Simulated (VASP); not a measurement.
# SrAl2 in VASP: work function with PBE

Aim: the work function of SrAl2 with PBE.

Program: VASP 6.6.1. These are calculated values, not measurements. Logs are shortened: lines on timing, memory, paths and dates and some standing lists are left out, and cuts for length are marked.

## (1) The cell of the first run

The cell holds a slab with vacuum, 12 atoms: a = 4.465 Å, b = 4.465 Å, c = 28.045 Å, α = 90.00°, β = 90.00°, γ = 90.00°.

## (2) Work function, PBE (the (0 0 1) slab of SrAl2, cut from the database cell, not relaxed)

INCAR

```
SYSTEM = SrAl2
PREC = Accurate ; ENCUT = 520
EDIFF = 1E-6 ; ISMEAR = 0
SIGMA = 0.05 ; LREAL = .FALSE.
LASPH = .TRUE. ; NELM = 60
ALGO = Normal ; ISIF = 2
LWAVE = .FALSE. ; LCHARG = .TRUE.
LDIPOL = .TRUE. ; IDIPOL = 3
DIPOL = 0.5 0.5 0.500 ; GGA = PE
LELF = .TRUE. ; LVHAR = .TRUE.
LVACPOTAV = .TRUE.
```

KPOINTS

```
regular mesh
0
G
  6 6 1
  0 0 0
```

POSCAR

```
SrAl2
1.0
    4.4654826100      0.0000000000      0.0000000000
    0.0000000000      4.4654826100      0.0000000000
    0.0000000000      0.0000000000     28.0453586966
Sr Al
4 8
Direct
    0.0000000000      0.5000000000      0.2674239285
    0.5000000000      0.0000000000      0.4508423784
    0.0000000000      0.5000000000      0.5491576216
    0.5000000000      0.0000000000      0.7325760715
    0.5000000000      0.0000000000      0.3021967265
    0.0000000000      0.0000000000      0.3591331534
    0.5000000000      0.5000000000      0.3591331534
    0.0000000000      0.5000000000      0.4160695804
    0.5000000000      0.0000000000      0.5839304196
    0.0000000000      0.0000000000      0.6408668466
    0.5000000000      0.5000000000      0.6408668466
    0.0000000000      0.5000000000      0.6978032735
```

Potentials or basis: VASP PAW PBE potentials, release 64 (Sr_sv, Al).

Run with:

```
$ cat potpaw_PBE.64/Sr_sv/POTCAR potpaw_PBE.64/Al/POTCAR > POTCAR
$ mpirun -np 1 vasp_std > vasp.out
```

OUTCAR:

```text
SYSTEM = SrAl2
   PREC = Accurate
   ENCUT = 520
   EDIFF = 1E-6
   ISMEAR = 0
   LREAL = .FALSE.
   LASPH = .TRUE.
   NELM = 60
   ISIF = 2
   GGA = PE

 ion  position               nearest neighbor table
   1  0.000  0.500  0.267-   5 3.30   5 3.30   5 3.30   5 3.30   6 3.41   7 3.41   7 3.41   6 3.41
                             8 4.17
   2  0.500  0.000  0.451-   8 3.30   8 3.30   8 3.30   8 3.30   7 3.41   6 3.41   6 3.41   7 3.41
                             9 3.73   5 4.17   3 4.19   3 4.19   3 4.19   3 4.19
   3  0.000  0.500  0.549-   9 3.30   9 3.30   9 3.30   9 3.30  10 3.41  11 3.41  11 3.41  10 3.41
                             8 3.73  12 4.17   2 4.19   2 4.19   2 4.19   2 4.19
   4  0.500  0.000  0.733-  12 3.30  12 3.30  12 3.30  12 3.30  11 3.41  10 3.41  10 3.41  11 3.41
                             9 4.17
   5  0.500  0.000  0.302-   6 2.74   7 2.74   7 2.74   6 2.74   1 3.30   1 3.30   1 3.30   1 3.30
                             2 4.17
   6  0.000  0.000  0.359-   5 2.74   5 2.74   8 2.74   8 2.74   7 3.16   7 3.16   7 3.16   7 3.16
                             1 3.41   1 3.41   2 3.41   2 3.41
   7  0.500  0.500  0.359-   5 2.74   5 2.74   8 2.74   8 2.74   6 3.16   6 3.16   6 3.16   6 3.16
                             1 3.41   1 3.41   2 3.41   2 3.41
   8  0.000  0.500  0.416-   6 2.74   7 2.74   6 2.74   7 2.74   2 3.30   2 3.30   2 3.30   2 3.30
                             3 3.73   1 4.17
   9  0.500  0.000  0.584-  10 2.74  11 2.74  11 2.74  10 2.74   3 3.30   3 3.30   3 3.30   3 3.30
                             2 3.73   4 4.17
  10  0.000  0.000  0.641-  12 2.74  12 2.74   9 2.74   9 2.74  11 3.16  11 3.16  11 3.16  11 3.16
                             4 3.41   4 3.41   3 3.41   3 3.41
  11  0.500  0.500  0.641-  12 2.74  12 2.74   9 2.74   9 2.74  10 3.16  10 3.16  10 3.16  10 3.16
                             4 3.41   4 3.41   3 3.41   3 3.41
  12  0.000  0.500  0.698-  10 2.74  11 2.74  10 2.74  11 2.74   4 3.30   4 3.30   4 3.30   4 3.30
                             3 4.17

  LATTYP: Found a simple tetragonal cell.
 ALAT       =     4.4654826100
 C/A-ratio  =     6.2804765231

  Lattice vectors:

 A1 = (   4.4654826100,   0.0000000000,   0.0000000000)
 A2 = (   0.0000000000,   4.4654826100,   0.0000000000)
 A3 = (   0.0000000000,   0.0000000000,  28.0453586966)

Analysis of symmetry for initial positions (statically):
=====================================================================
 Subroutine PRICEL returns:
 Original cell was already a primitive cell.

 Routine SETGRP: Setting up the symmetry group for a
 simple tetragonal supercell.

 Subroutine GETGRP returns: Found 16 space group operations
 (whereof  8 operations were pure point group operations)
 out of a pool of 16 trial point group operations.

The static configuration has the point symmetry D_2d.
 The point group associated with its full space group is D_4h.

Analysis of symmetry for dynamics (positions and initial velocities):
=====================================================================
 Subroutine PRICEL returns:
 Original cell was already a primitive cell.

 Routine SETGRP: Setting up the symmetry group for a
 simple tetragonal supercell.

 Subroutine GETGRP returns: Found 16 space group operations
 (whereof  8 operations were pure point group operations)
 out of a pool of 16 trial point group operations.

The dynamic configuration has the point symmetry D_2d.
 The point group associated with its full space group is D_4h.

 Subroutine INISYM returns: Found 16 space group operations
 (whereof  8 operations are pure point group operations),
 and found     1 'primitive' translations

----------------------------------------------------------------------------------------

                                     Primitive cell

  volume of cell :     559.2395

  direct lattice vectors                    reciprocal lattice vectors
     4.465482610  0.000000000  0.000000000     0.223939961  0.000000000  0.000000000
     0.000000000  4.465482610  0.000000000     0.000000000  0.223939961  0.000000000
     0.000000000  0.000000000 28.045358697     0.000000000  0.000000000  0.035656524

  length of vectors
     4.465482610  4.465482610 28.045358697     0.223939961  0.223939961  0.035656524

  position of ions in fractional coordinates (direct lattice)
     0.000000000  0.500000000  0.267423929
     0.500000000  0.000000000  0.450842378
     0.000000000  0.500000000  0.549157622
     0.500000000  0.000000000  0.732576071
[... 46 lines left out ...]
 ===========================================

 Found     10 irreducible k-points:

 Following reciprocal coordinates:
            Coordinates               Weight
  0.000000  0.000000  0.000000      1.000000
  0.166667  0.000000  0.000000      4.000000
  0.333333  0.000000  0.000000      4.000000
  0.500000  0.000000  0.000000      2.000000
  0.166667  0.166667  0.000000      4.000000
  0.333333  0.166667  0.000000      8.000000
  0.500000  0.166667  0.000000      4.000000
  0.333333  0.333333  0.000000      4.000000
  0.500000  0.333333  0.000000      4.000000
  0.500000  0.500000  0.000000      1.000000
   k-points           NKPTS =     10   k-points in BZ     NKDIM =     10   number of bands    NBANDS=     39
   number of dos      NEDOS =    301   number of ions     NIONS =     12
   total plane-waves  NPLWV = 272160
   dimension x,y,z NGX =    36 NGY =   36 NGZ =  210
   dimension x,y,z NGXF=    72 NGYF=   72 NGZF=  420
   ions per type =               4   8
   NGX,Y,Z   is equivalent  to a cutoff of  13.40, 13.40, 12.45 a.u.
   NGXF,Y,Z  is equivalent  to a cutoff of  26.80, 26.80, 24.90 a.u.
 SYSTEM =  SrAl2
   PREC   = accura    normal or accurate (medium, high low for compatibility)
   ISTART =      0    job   : 0-new  1-cont  2-samecut
   ICHARG =      2    charge: 1-file 2-atom 10-const
   ISPIN  =      1    spin polarized calculation?
   LNONCOLLINEAR =      F non collinear calculations
   LSORBIT =      F    spin-orbit coupling
   LASPH  =      T    aspherical Exc in radial PAW
   ENCUT  =  520.0 eV  38.22 Ry    6.18 a.u.   8.30  8.30 52.15*2*pi/ulx,y,z
   NELM   =     60;   NELMIN=  2; NELMDL= -5     # of ELM steps
   EDIFF  = 0.1E-05   stopping-criterion for ELM
   LREAL  =      F    real-space projection
   EDIFFG = 0.1E-04   stopping-criterion for IOM
   NSW    =      0    number of steps for IOM
   IBRION =     -1    ionic relax: 0-MD 1-quasi-New 2-CG
   NFREE  =      0    steps in history (QN), initial steepest desc. (CG)
   ISIF   =      2    stress and relaxation
   ISYM   =      2    0-nonsym 1-usesym 2-fastsym
   POTIM  = 0.5000    time-step for ionic-motion
   TEBEG  =    0.0;   TEEND  =   0.0 temperature during run
   PSTRESS=    0.0 pullay stress
   NELECT =      64.0000    total number of electrons
   NUPDOWN=      -1.0000    fix difference up-down
   EMIN   =  10.00;   EMAX   =-10.00  energy-range for DOS
   EFERMI =   0.00;   METHOD = LEGACY
   ISMEAR =     0;   SIGMA  =   0.05  broadening in eV -4-tet -1-fermi 0-gaus
   EFERMI_NEDOS =   21; number of points for ismear=-14 and -15
   IALGO  =     38    algorithm
   IMIX   =      4    mixing-type and parameters
     AMIX     =   0.40;   BMIX     =  1.00
     AMIX_MAG =   1.60;   BMIX_MAG =  1.00
  volume/ion in A,a.u.               =      46.60       314.49
  Fermi-wavevector in a.u.,A,eV,Ry     =   0.794820  1.501992  8.595333  0.631739
  Thomas-Fermi vector in A             =   1.901027
   LORBIT       =      0    0 simple, 1 ext, 2 COOP (PROOUT), +10 PAW based schemes
   GGA     = PE    functional components
   LHFCALC =     F    Hartree Fock is set to
   AEXX    =    0.0000 exact exchange contribution
   IVDW    =     0    specifies the selected vdW correction
   LEPSILON=     F    determine dielectric tensor
   LRPA    =     F    only Hartree local field effects (RPA)
 non-spin polarized calculation
 Gauss-broadening in eV      SIGMA  =   0.05
  energy-cutoff  :      520.00
  volume of cell :      559.24
 maximum number of plane-waves:     15133
 NGX is ok and might be reduce to    36
   NGX = 17   NGY = 17   NGZ =105

 dipolmoment           0.000000      0.000000      0.000000 electrons x Angstroem

 number of electron      64.0000002 magnetization

 dipolmoment           0.000000      0.000000     -0.000000 electrons x Angstroem

 Free energy of the ion-electron system (eV)
  ---------------------------------------------------
  ext. energy  EPLUGINS =         0.00000000
  ---------------------------------------------------
  free energy    TOTEN  =       -38.67547457 eV

  energy without entropy =      -38.66511753  energy(sigma->0) =      -38.67029605

 E-fermi :   1.4072     XC(G=0):  -5.6138

 val. band max:        1.3997181117   @ k =   0.3333   0.3333   0.0000
 cond. band min:       1.4134820240   @ k =   0.3333   0.0000   0.0000
 fundamental gap:      0.0137639123
 Fermi energy:         1.4072350914

 k-point     1 :       0.0000    0.0000    0.0000
  band No.  band energies     occupation
      1     -34.7277      2.00000
      2     -34.7277      2.00000
      3     -34.2194      2.00000
      4     -34.2066      2.00000
      5     -16.8732      2.00000
      6     -16.8732      2.00000
[... 409 lines left out ...]
     38       3.1765      0.00000
     39       3.2259      0.00000

------------------------ aborting loop because EDIFF is reached ----------------------------------------

  FORCE on cell =-STRESS in cart. coord.  units (eV):
  Direction    XX          YY          ZZ          XY          YZ          ZX
  --------------------------------------------------------------------------------------
  -------------------------------------------------------------------------------------
  Total       -1.0549836     -1.0549836      0.7190391      0.0000000      0.0000000      0.0000000
  in kB       -3.0224456     -3.0224456      2.0599907      0.0000000      0.0000000      0.0000000
  external PRESSURE =      -1.3283002 kB  Pullay stress =       0.0000000 kB

 VOLUME and BASIS-vectors are now :
 -----------------------------------------------------------------------------
  energy-cutoff  :      520.00
  volume of cell :      559.24
      direct lattice vectors                 reciprocal lattice vectors
     4.465482610  0.000000000  0.000000000     0.223939961  0.000000000  0.000000000
     0.000000000  4.465482610  0.000000000     0.000000000  0.223939961  0.000000000
     0.000000000  0.000000000 28.045358697     0.000000000  0.000000000  0.035656524

 POSITION                                       TOTAL-FORCE (eV/Angst)
 -----------------------------------------------------------------------------------
      0.00000      2.23274      7.50000         0.000000      0.000000      0.003047
      2.23274      0.00000     12.64404         0.000000      0.000000      0.038923
      0.00000      2.23274     15.40132        -0.000000     -0.000000     -0.038923
      2.23274      0.00000     20.54536        -0.000000      0.000000     -0.003047
      2.23274      0.00000      8.47522        -0.000000      0.000000     -0.117060
      0.00000      0.00000     10.07202        -0.000000     -0.000000     -0.009877
      2.23274      2.23274     10.07202        -0.000000      0.000000     -0.009877
      0.00000      2.23274     11.66882        -0.000000     -0.000000      0.121835
      2.23274      0.00000     16.37654        -0.000000      0.000000     -0.121835
      0.00000      0.00000     17.97334        -0.000000     -0.000000      0.009877
      2.23274      2.23274     17.97334        -0.000000      0.000000      0.009877
      0.00000      2.23274     19.57014        -0.000000      0.000000      0.117060
 -----------------------------------------------------------------------------------
    total drift:                                0.000000      0.000000     -0.000000

  FREE ENERGIE OF THE ION-ELECTRON SYSTEM (eV)
  ---------------------------------------------------
  free  energy   TOTEN  =       -38.6754745719 eV

  energy  without entropy=      -38.6651175341  energy(sigma->0) =      -38.67029605

 vacuum level on the upper side and lower side of the slab         3.853         3.853
```

Wall time 5.8 min (1 thread of Intel Xeon 6975P-C (Granite Rapids), shared host); peak memory 0.66 GiB.

What came out:

- Free energy: -38.6755 eV
- Largest force: 0.122 eV/Å
- Band gap on the k mesh: none (metal or under the smearing width)
- Work function of the upper face: 2.45 eV
- Work function of the lower face: 2.45 eV

Forces on the atoms (eV/Å):
```
Sr   0.000  0.000  0.003
Sr   0.000  0.000  0.039
Sr   0.000  0.000 -0.039
Sr   0.000  0.000 -0.003
Al   0.000  0.000 -0.117
Al   0.000  0.000 -0.010
Al   0.000  0.000 -0.010
Al   0.000  0.000  0.122
Al   0.000  0.000 -0.122
Al   0.000  0.000  0.010
Al   0.000  0.000  0.010
Al   0.000  0.000  0.117
```

Levels at points of the mesh, in eV from the Fermi level:
```
           k point  band 28  band 29  band 30  band 31  band 32  band 33  band 34  band 35  band 36  band 37
(0.00, 0.00, 0.00)    -1.83    -1.08    -0.50    -0.10     0.16     0.30     0.50     0.75     0.95     0.95
(0.50, 0.00, 0.00)    -0.84    -0.80    -0.80    -0.76    -0.76     0.50     0.50     0.61     0.61     0.95
(0.50, 0.50, 0.00)    -1.91    -1.89    -1.89    -1.73    -1.73     0.66     0.66     1.38     1.38     1.77
```
